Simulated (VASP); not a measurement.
# SrHf7HO16 (a cell with a defect) in VASP: notebook, part 2 of 2

VASP 6.6.1.

## Step 4: Single point, PBE

INCAR reads:

```
ALGO = Normal
EDIFF = 1E-6
ENCUT = 520
GGA = PE
GGA_COMPAT = False
ISIF = 2
ISMEAR = -1
LASPH = True
LCHARG = False
LREAL = False
LWAVE = False
NBANDS = 106
NELECT = 178.0
NELM = 120
PREC = Accurate
SIGMA = 0.01
```

KPOINTS reads:

```
Automatic mesh
0
Gamma
  2 2 2
  0.5 0.5 0.5
```

POSCAR reads:

```
SrHf7HO16
1.0
    0.0000000000      5.0697034780      5.1017273329
    5.2943205230      0.0000000000      5.1017273329
    5.2943205230      5.0697034780      0.0000000000
Hf Sr O H
7 1 16 1
Direct
    0.2431706916      0.0123195409      0.0081628419
    0.2846491803      0.4651355935      0.9867110564
    0.7854943691      0.9744771493      0.4797227573
    0.2335169654      0.0192628074      0.4980756823
    0.7281324389      0.5301447740     -0.0160919505
    0.2620856135      0.4888072663      0.4666077132
    0.7721624913      1.0054121940      0.9461982755
    0.7597924081      0.4954941895      0.5114449429
    0.0232367830      0.3228445352      0.0658924417
    0.5355533266      0.8593227979      0.5293189861
    0.3875703289      0.4252207915      0.6924904914
    0.9187070696      0.9494601069      0.1612209410
    0.1597849973      0.3655709295      0.3320320627
    0.5990776548      0.9060704130      0.8277521026
    0.3599162914      0.6532578548      0.0970390738
    0.8739857186      0.1143453085      0.6036972095
    0.1640133502      0.8445223249      0.3885512769
    0.6410057640      0.3455202188      0.9177318815
    0.4145912854      0.0809475461      0.1303089033
    0.9182214548      0.5990347217      0.6540412810
    0.1760047999      0.1661512320      0.7175431077
    0.6936111457      0.6935380340      0.1755926192
    0.0906085645      0.7741877006      0.8464965913
    0.5926013381      0.2917429042      0.3417709268
    0.5377515014      0.7879179577      0.2255522928
```

Command:

```sh
$ cat potpaw_PBE.64/Hf_pv/POTCAR potpaw_PBE.64/Sr_sv/POTCAR potpaw_PBE.64/O/POTCAR potpaw_PBE.64/H/POTCAR > POTCAR
$ mpirun -np 1 vasp_std > vasp.out
```

It took 23 min on 1 thread of AMD EPYC 9755, shared host; peak memory 0.63 GiB.

The run converged. Its results:

```
Free energy   : -229.5660 eV
Largest force : 0.531 eV/Å
```

Forces on the atoms (eV/Å):
```
Hf   0.184  0.112 -0.189
Hf  -0.128  0.124 -0.341
Hf  -0.093 -0.086 -0.447
Hf   0.029  0.051 -0.157
Hf  -0.037  0.157 -0.426
Hf  -0.139  0.172 -0.483
Hf  -0.072  0.151 -0.262
Sr   0.038  0.053 -0.024
O    0.007 -0.016  0.272
O    0.079 -0.144  0.192
O    0.141 -0.078 -0.040
O    0.085 -0.054  0.102
O   -0.064 -0.026  0.039
O   -0.054  0.051  0.139
O    0.012 -0.145  0.094
O   -0.069  0.047  0.057
O   -0.035  0.048  0.152
O    0.062 -0.001  0.052
O    0.029 -0.190  0.112
O    0.186 -0.173  0.421
O   -0.161  0.096  0.054
O   -0.216 -0.106  0.177
O    0.008  0.051  0.187
O    0.128 -0.023  0.352
H    0.079 -0.068 -0.036
```

Levels at points of the mesh, in eV from the Fermi level:
| k point | band 87 | band 88 | band 89 | band 90 | band 91 | band 92 |
| --- | --- | --- | --- | --- | --- | --- |
| (0.25, 0.25, 0.25) | -0.57 | -0.40 | -0.33 | 4.38 | 4.59 | 4.64 |

Caveat: the cell carries a net charge on a neutralising background, which shifts energy and pressure; the cell is charged against a uniform background, so pressure and absolute levels hang on convention; spin-orbit coupling is left out, which moves the levels of the heavy elements.

## Step 5: Single point, PBE

INCAR reads:

```
PREC = Accurate
ENCUT = 520
EDIFF = 1E-6
ISMEAR = -1
SIGMA = 0.01
LREAL = False
LASPH = True
NELM = 120
ALGO = Normal
ISIF = 2
LWAVE = False
LCHARG = True
GGA = PE
LELF = True
LVHAR = True
NBANDS = 106
NELECT = 176.0
GGA_COMPAT = False
```

KPOINTS is that of step 4.

POSCAR reads:

```
SrHf7HO16
1.0
    0.0000000000      5.0697034780      5.1017273329
    5.2943205230      0.0000000000      5.1017273329
    5.2943205230      5.0697034780      0.0000000000
Hf Sr O H
7 1 16 1
Direct
    0.2469353206      0.0041074119      0.0124928136
    0.2833510505      0.4601986825      0.9948101680
    0.7916885838      0.9709401209      0.4821443387
    0.2290379123      0.0185735470      0.4953492545
    0.7242784761      0.5314662777     -0.0138846737
    0.2557801605      0.4906512657      0.4624536371
    0.7708652234      1.0030920876      0.9514388108
    0.7486238991      0.4948002523      0.5198181956
    0.0270770211      0.3183295814      0.0597540317
    0.5374812193      0.8707778259      0.5262070516
    0.3759286763      0.4343519578      0.6938970473
    0.9150099794      0.9593303327      0.1583214058
    0.1513874462      0.3637711247      0.3364039216
    0.5980805506      0.9010410979      0.8280864541
    0.3569995053      0.6477589341      0.1002707996
    0.8742345165      0.1122821719      0.6081766832
    0.1613958834      0.8424786395      0.3890311809
    0.6367318230      0.3424422786      0.9267097929
    0.4137510265      0.0758286430      0.1325544979
    0.9174194027      0.5967802830      0.6574394873
    0.1908418390      0.1624726129      0.7104670589
    0.7010212174      0.6906893222      0.1745993830
    0.0963254149      0.7761009567      0.8451841532
    0.5961299735      0.3000930527      0.3566762451
    0.5425048355      0.7765013705      0.2295175309
```

Command:

```sh
$ cat potpaw_PBE.64/Hf_pv/POTCAR potpaw_PBE.64/Sr_sv/POTCAR potpaw_PBE.64/O/POTCAR potpaw_PBE.64/H/POTCAR > POTCAR
$ mpirun -np 1 vasp_std > vasp.out
```

Run time: 33 min. Hardware: 1 thread of AMD EPYC 9755, shared host; peak memory 0.61 GiB.

The run converged. Its results:

```
Free energy   : -235.7620 eV
Largest force : 0.801 eV/Å
```

Forces in eV/Å, atoms in the order of the input:
```
Hf   0.168 -0.367 -0.119
Hf  -0.183  0.132 -0.319
Hf   0.005 -0.075 -0.446
Hf   0.289  0.193 -0.032
Hf  -0.296  0.303 -0.367
Hf   0.077  0.427 -0.673
Hf   0.089  0.076 -0.204
Sr  -0.006  0.121  0.077
O    0.090  0.014  0.398
O   -0.002 -0.204  0.129
O    0.108 -0.053 -0.034
O   -0.064  0.098  0.015
O   -0.142 -0.042  0.030
O   -0.012  0.122  0.143
O    0.082 -0.175  0.179
O   -0.119  0.054 -0.013
O   -0.008  0.014  0.227
O    0.030 -0.057 -0.059
O    0.026 -0.067  0.240
O    0.101 -0.269  0.336
O   -0.051  0.161 -0.106
O   -0.189 -0.248  0.263
O    0.081  0.110  0.174
O   -0.175 -0.209  0.190
H    0.102 -0.062 -0.030
```

Levels at points of the mesh, in eV from the Fermi level:
| k point | band 85 | band 86 | band 87 | band 88 | band 89 | band 90 | band 91 | band 92 |
| --- | --- | --- | --- | --- | --- | --- | --- | --- |
| (0.25, 0.25, 0.25) | -0.35 | -0.23 | -0.14 | -0.03 | 0.13 | 4.98 | 5.17 | 5.24 |

Caveat: the k points lie up to 0.53 Å⁻¹ apart; the cell carries a net charge on a neutralising background, which shifts energy and pressure; the cell is charged against a uniform background, so pressure and absolute levels hang on convention; spin-orbit coupling is left out, which moves the levels of the heavy elements.
